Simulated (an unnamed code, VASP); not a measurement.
# Ca2Ge in two plane-wave programs, part 2 of 2

Wanted: the spread between two codes on one cell, functional and k mesh.  The cell comes out of the VASP series on this material, whose earlier steps may have relaxed, scaled or displaced it; both programs get it as it stands.

VASP 6.6.1 and the unnamed code.

So far. Step 3 (VASP: band structure, LDA, spin-orbit coupling): The run ends at a pressure of -2.66 GPa.

## Step 4: Side by side

Known differences besides the PAW data sets themselves: spin-orbit coupling enters by fully relativistic files in the unnamed code and inside the spheres in VASP; the two LDA forms differ slightly; the cutoff is 420 eV in the unnamed code and 410 eV in VASP; the unnamed code makes its cores anew for this functional, VASP keeps those of its LDA data sets. Total energies have different zeros and are not compared.

Both answers:

```
                     quantity  unnamed  VASP  difference
               pressure (GPa)   -2.62  -2.66       +0.04
gap over the path points (eV)   0.516  0.512      +0.004
```

Levels at points of the path, from each program's valence-band top (eV; 8 filled, then empty):

```
k (reciprocal lattice)                                                                        unnamed                                                                           VASP
     0.000 0.000 0.000  -7.34 -7.34 -0.50 -0.50 -0.39 -0.39 -0.39 -0.39 1.14 1.14 1.78 1.78 1.78 1.78  -7.33 -7.33 -0.51 -0.51 -0.40 -0.40 -0.40 -0.40 1.15 1.15 1.78 1.78 1.78 1.78
     0.167 0.000 0.167  -7.18 -7.18 -1.19 -1.19 -0.36 -0.36 -0.29 -0.29 1.71 1.71 1.92 1.92 2.43 2.43  -7.17 -7.17 -1.19 -1.19 -0.37 -0.37 -0.30 -0.30 1.70 1.70 1.92 1.92 2.44 2.44
     0.333 0.000 0.333  -6.82 -6.82 -1.85 -1.85 -0.16 -0.16 -0.09 -0.09 1.04 1.04 2.16 2.16 2.24 2.24  -6.81 -6.81 -1.85 -1.85 -0.16 -0.16 -0.10 -0.10 1.04 1.04 2.16 2.16 2.23 2.23
     0.500 0.000 0.500    -6.63 -6.63 -2.02 -2.02 -0.07 -0.07 0.00 0.00 0.52 0.52 1.61 1.61 2.42 2.42    -6.61 -6.61 -2.02 -2.02 -0.07 -0.07 0.00 0.00 0.51 0.51 1.61 1.61 2.42 2.42
     0.500 0.083 0.583  -6.63 -6.63 -1.93 -1.93 -0.29 -0.29 -0.14 -0.14 0.69 0.69 1.83 1.83 2.46 2.46  -6.61 -6.61 -1.94 -1.94 -0.29 -0.29 -0.14 -0.14 0.68 0.68 1.83 1.83 2.45 2.45
     0.500 0.183 0.683  -6.63 -6.63 -1.60 -1.60 -0.88 -0.88 -0.31 -0.31 1.01 1.01 2.29 2.29 2.54 2.54  -6.61 -6.61 -1.61 -1.61 -0.88 -0.88 -0.31 -0.31 1.00 1.00 2.29 2.29 2.53 2.53
     0.500 0.250 0.750  -6.63 -6.63 -1.30 -1.30 -1.24 -1.24 -0.34 -0.34 1.09 1.09 2.48 2.48 2.49 2.49  -6.61 -6.61 -1.30 -1.30 -1.24 -1.24 -0.34 -0.34 1.09 1.09 2.48 2.48 2.49 2.49
     0.450 0.300 0.750  -6.63 -6.63 -1.50 -1.50 -1.05 -1.05 -0.26 -0.26 1.06 1.06 2.38 2.38 2.56 2.56  -6.62 -6.62 -1.50 -1.50 -1.05 -1.05 -0.26 -0.26 1.05 1.05 2.38 2.38 2.56 2.56
     0.408 0.342 0.750  -6.64 -6.64 -1.61 -1.61 -0.97 -0.97 -0.10 -0.10 0.97 0.97 2.30 2.30 2.60 2.60  -6.62 -6.62 -1.61 -1.61 -0.97 -0.97 -0.10 -0.10 0.97 0.97 2.30 2.30 2.60 2.60
     0.350 0.350 0.700  -6.66 -6.66 -1.48 -1.48 -1.16 -1.16 -0.05 -0.05 1.07 1.07 2.44 2.44 2.69 2.69  -6.64 -6.64 -1.48 -1.48 -1.16 -1.16 -0.05 -0.05 1.07 1.07 2.44 2.44 2.69 2.69
```

Among the levels compared (up to four filled and three empty ones at each point), filled levels agree within 16 meV and empty ones within 13 meV.

## Step 5: VASP: single point, LDA, spin-orbit coupling

With cell and atoms fixed, the geometry can't cause a difference; cores, projectors, grids and the points listed under the comparison can.

INCAR reads:

```
SYSTEM = Ca2Ge
PREC = Accurate
ENCUT = 410
EDIFF = 1E-08
NELM = 100
ISMEAR = 0
SIGMA = 0.02
LREAL = .FALSE.
ALGO = Normal
GGA = CA
LNONCOLLINEAR = .TRUE.
MAGMOM = 0 0 0 0 0 0 0 0 0
NBANDS = 46
GGA_COMPAT = .FALSE.
LASPH = .TRUE.
LSORBIT = .TRUE.
LORBIT = 11
LWAVE = .FALSE.
LCHARG = .FALSE.
KPAR = 4
```

POSCAR reads:

```
Ca2Ge
1.0
    0.0000000000      3.5937050000      3.5937050000
    3.5937050000      0.0000000000      3.5937050000
    3.5937050000      3.5937050000      0.0000000000
Ca Ge
2 1
Direct
    0.7500000000      0.7500000000      0.7500000000
    0.2500000000      0.2500000000      0.2500000000
    0.0000000000      0.0000000000      0.0000000000
```

KPOINTS reads:

```
Automatic mesh
0
Gamma
8 8 8
0 0 0
```

KPOINTS_OPT reads:

```
points round the band edges
26
Reciprocal
  0.5000000000   0.0000000000   0.5000000000 1
  0.5000000000   0.5000000000   0.0000000000 1
  0.5000000000  -0.0045756473   0.4954243527 1
  0.5000000000   0.0045756473   0.5045756473 1
  0.4954243527   0.0000000000   0.4954243527 1
  0.5045756473  -0.0000000000   0.5045756473 1
  0.4954243527  -0.0045756473   0.5000000000 1
  0.5045756473   0.0045756473   0.5000000000 1
  0.5000000000  -0.0171586774   0.4828413226 1
  0.5000000000   0.0171586774   0.5171586774 1
  0.4828413226   0.0000000000   0.4828413226 1
  0.5171586774  -0.0000000000   0.5171586774 1
  0.4828413226  -0.0171586774   0.5000000000 1
  0.5171586774   0.0171586774   0.5000000000 1
  0.5000000000   0.4954243527  -0.0045756473 1
  0.5000000000   0.5045756473   0.0045756473 1
  0.4954243527   0.5000000000  -0.0045756473 1
  0.5045756473   0.5000000000   0.0045756473 1
  0.4954243527   0.4954243527   0.0000000000 1
  0.5045756473   0.5045756473  -0.0000000000 1
  0.5000000000   0.4828413226  -0.0171586774 1
  0.5000000000   0.5171586774   0.0171586774 1
  0.4828413226   0.5000000000  -0.0171586774 1
  0.5171586774   0.5000000000   0.0171586774 1
  0.4828413226   0.4828413226   0.0000000000 1
  0.5171586774   0.5171586774  -0.0000000000 1
```

PAW data sets: Ca_sv and Ge_d (LDA family, release 64).

Command:

```
$ mpirun -np 4 vasp_ncl
```

Numbers of over 12 decimals in the logs are rounded to 6 here.

The program printed:

```text
[... set-up lines as in an earlier step ...]
 entering main loop
       N       E                     dE             d eps       ncg     rms          rms(c)
[... 12 cycles as in an earlier step ...]
DAV:  13    -0.115448143344E+02    0.22338E-06   -0.93296E-06  3658   0.232E-02    0.196E-03
DAV:  14    -0.115448145556E+02   -0.22117E-06   -0.14638E-06  4448   0.770E-03    0.127E-03
DAV:  15    -0.115448145792E+02   -0.23679E-07   -0.65128E-08  3602   0.202E-03    0.490E-04
DAV:  16    -0.115448145776E+02    0.16344E-08   -0.10793E-08  2584   0.100E-03
   1 F= -.11544815E+02 E0= -.11544815E+02  d E =-.169301E-14  mag=     0.0000    -0.0000    -0.0000
 Start KPOINTS_OPT (optional k-point list driver)
k-point batch [1-26\26]
       N       E                     dE             ncg
DAV:   1    -0.574508001982E+04   -0.27617E+05     2892
DAV:   2    -0.140795396995E+05   -0.83345E+04     2424
DAV:   3    -0.152798564330E+05   -0.12003E+04     2986
DAV:   4    -0.154236001053E+05   -0.14374E+03     3920
[...]
DAV:  10    -0.154312375817E+05   -0.11375E-05     3488
DAV:  11    -0.154312375818E+05   -0.85167E-07     2712
DAV:  12    -0.154312375818E+05   -0.53569E-08     2432
```

OUTCAR, selected parts (step 5):

```text
  Total       -1.5196926     -1.5196926     -1.5196926     -0.0000000     -0.0000000      0.0000000
  in kB      -26.2306512    -26.2306512    -26.2306512     -0.0000000     -0.0000000      0.0000000
  external PRESSURE =     -26.2306512 kB  Pullay stress =       0.0000000 kB

 POSITION                                       TOTAL-FORCE (eV/Angst)
 -----------------------------------------------------------------------------------
      5.39056      5.39056      5.39056        -0.000000     -0.000000     -0.000000
      1.79685      1.79685      1.79685         0.000000      0.000000      0.000000
      0.00000      0.00000      0.00000        -0.000000      0.000000     -0.000000
 -----------------------------------------------------------------------------------
    total drift:                                0.000000      0.000000      0.000000

  FREE ENERGIE OF THE ION-ELECTRON SYSTEM (eV)
  ---------------------------------------------------
  free  energy   TOTEN  =       -11.5448145776 eV

  energy  without entropy=      -11.5448145776  energy(sigma->0) =      -11.54481458

 magnetization (x)
# of ion       s       p       d       tot
------------------------------------------
    1       -0.000  -0.000   0.000  -0.000
    2        0.000  -0.000   0.000   0.000
    3        0.000   0.000   0.000   0.000
--------------------------------------------------
tot          0.000  -0.000   0.000  -0.000

 magnetization (y)
# of ion       s       p       d       tot
------------------------------------------
    1        0.000   0.000   0.000   0.000
    2        0.000   0.000   0.000   0.000
    3        0.000   0.000  -0.000  -0.000
--------------------------------------------------
tot          0.000   0.000  -0.000   0.000

 magnetization (z)
# of ion       s       p       d       tot
------------------------------------------
    1        0.000  -0.000   0.000  -0.000
    2        0.000  -0.000   0.000   0.000
    3       -0.000  -0.000  -0.000  -0.000
--------------------------------------------------
tot          0.000  -0.000  -0.000   0.000

[... 2 parts as in an earlier step ...]

[... 1 further part left out ...]
[key lines of the parts left out:]
E-fermi :   2.1346
```

The run ends at a pressure of -2.62 GPa.

## Step 6: unnamed code: single point, LDA, spin-orbit coupling

The same cell, functional (in two slightly different forms), mesh and smearing now go to the unnamed code, which takes its cutoff from its data sets.

The cell comes out of the VASP series on this material, whose earlier steps may have relaxed, scaled or displaced it; both programs get it as it stands.

input.yaml reads:

```yaml
crystal:
  lattice:
    - [0.0, 3.593705, 3.593705]
    - [3.593705, 0.0, 3.593705]
    - [3.593705, 3.593705, 0.0]
  atoms:
    - { symbol: Ca, position: [0.75, 0.75, 0.75] }
    - { symbol: Ca, position: [0.25, 0.25, 0.25] }
    - { symbol: Ge, position: [0.0, 0.0, 0.0] }
hamiltonian:
  xc: lda
  pseudopotentials: { kind: paw_fr }
magnetization:
  noncollinear: true
  spin_orbit: true
kpoints:
  mp_grid: { grid: [8, 8, 8] }
scf:
  occupations: { method: gaussian, width: 0.02 }
  n_extra_bands: 8
output:
  forces: true
  stress: true
  eigenvalues: true
```

Command:

```
$ dft run input.yaml --threads 2 --pin off --max-ram 4608MiB --backend cpu --events-out ev --progress --plain --runs-dir out
```

The program printed:

```text
[...]
Crystal: 3 atoms, lattice volume = 92.823 Å³
Basis set: ecut = 420 eV, 1837 PW (Γ)
Bands: 42, of which v1, the nominal top of the filled ones, is band 34 counted from 1 (33 counted from 0)
Symmetry: 48 space group operations + 48 with time reversal
[...]
k-points: 29 of 512
[...]
k-point 0: bands = [... 30 lower, 5.1826, 5.1826, 5.1826, 5.1826, 6.7107, 6.7107, 7.3564, 7.3564, ... 4 higher]
  k-point 1: bands = [... 30 lower, 5.1582, 5.1582, 5.2295, 5.2295, 7.3336, 7.3336, 7.4004, 7.4004, ... 4 higher]
  k-point 2: bands = [... 30 lower, 5.2644, 5.2644, 5.3451, 5.3451, 7.5437, 7.5437, 7.5458, 7.5458, ... 4 higher]
  k-point 28: bands = [... 30 lower, 4.3311, 4.3311, 5.2299, 5.2299, 6.6684, 6.6684, 8.0579, 8.0579, ... 4 higher]
[key lines of the parts left out:]
SCF converged after 7 iterations
Magnetization: |M| = 0.0000 μB,  M = (+0.0000, +0.0000, +0.0000) μB
Free energy (F): -7763.009204 eV
Fermi energy:    5.832128 eV
P = ⅓ Tr σ = -2.6189 GPa (-26.189 kbar)
```

The job ended after 5.8 s (2 threads of Intel Xeon at 2.60GHz (Ice Lake), shared host; peak memory 0.62 GiB).

The run ends at a pressure of -2.62 GPa.

## Step 7: Differences

Both answers:

```
              quantity  unnamed  VASP  difference
        pressure (GPa)   -2.62  -2.62        0.00
gap on the k mesh (eV)   0.516  0.512      +0.004
```

The unnamed code's pressure holds a Pulay correction of 0.01 GPa; VASP's holds none.

## Step 8: Results

| Item | Value |
| --- | --- |
| difference in gap over the path points (band structure, LDA, spin-orbit coupling) | 0.0041 eV |
| difference in gap on the k mesh (single point, LDA, spin-orbit coupling) | 0.0041 eV |

The difference in gap over the path points is 0.0041 eV (band structure, LDA, spin-orbit coupling), within the 0.08 eV picked in this series as the mark of a large difference. 3 further runs on this material are not shown. Differences of this kind measure data sets and numerical settings, not the functional's error against experiment.

[Lines on the potential files, build, host, timing and source positions are cut from VASP's logs without a mark.]

[Logs are printed without paths, hosts, clocks, repeated set-up lines and the standing remarks that a program may print on its own settings, such as how far it seeks lower states.]

[Hosts, paths, dates, database ids (printed as entryN), source tags and the programs' standing remarks are cut or masked in the printed files.]
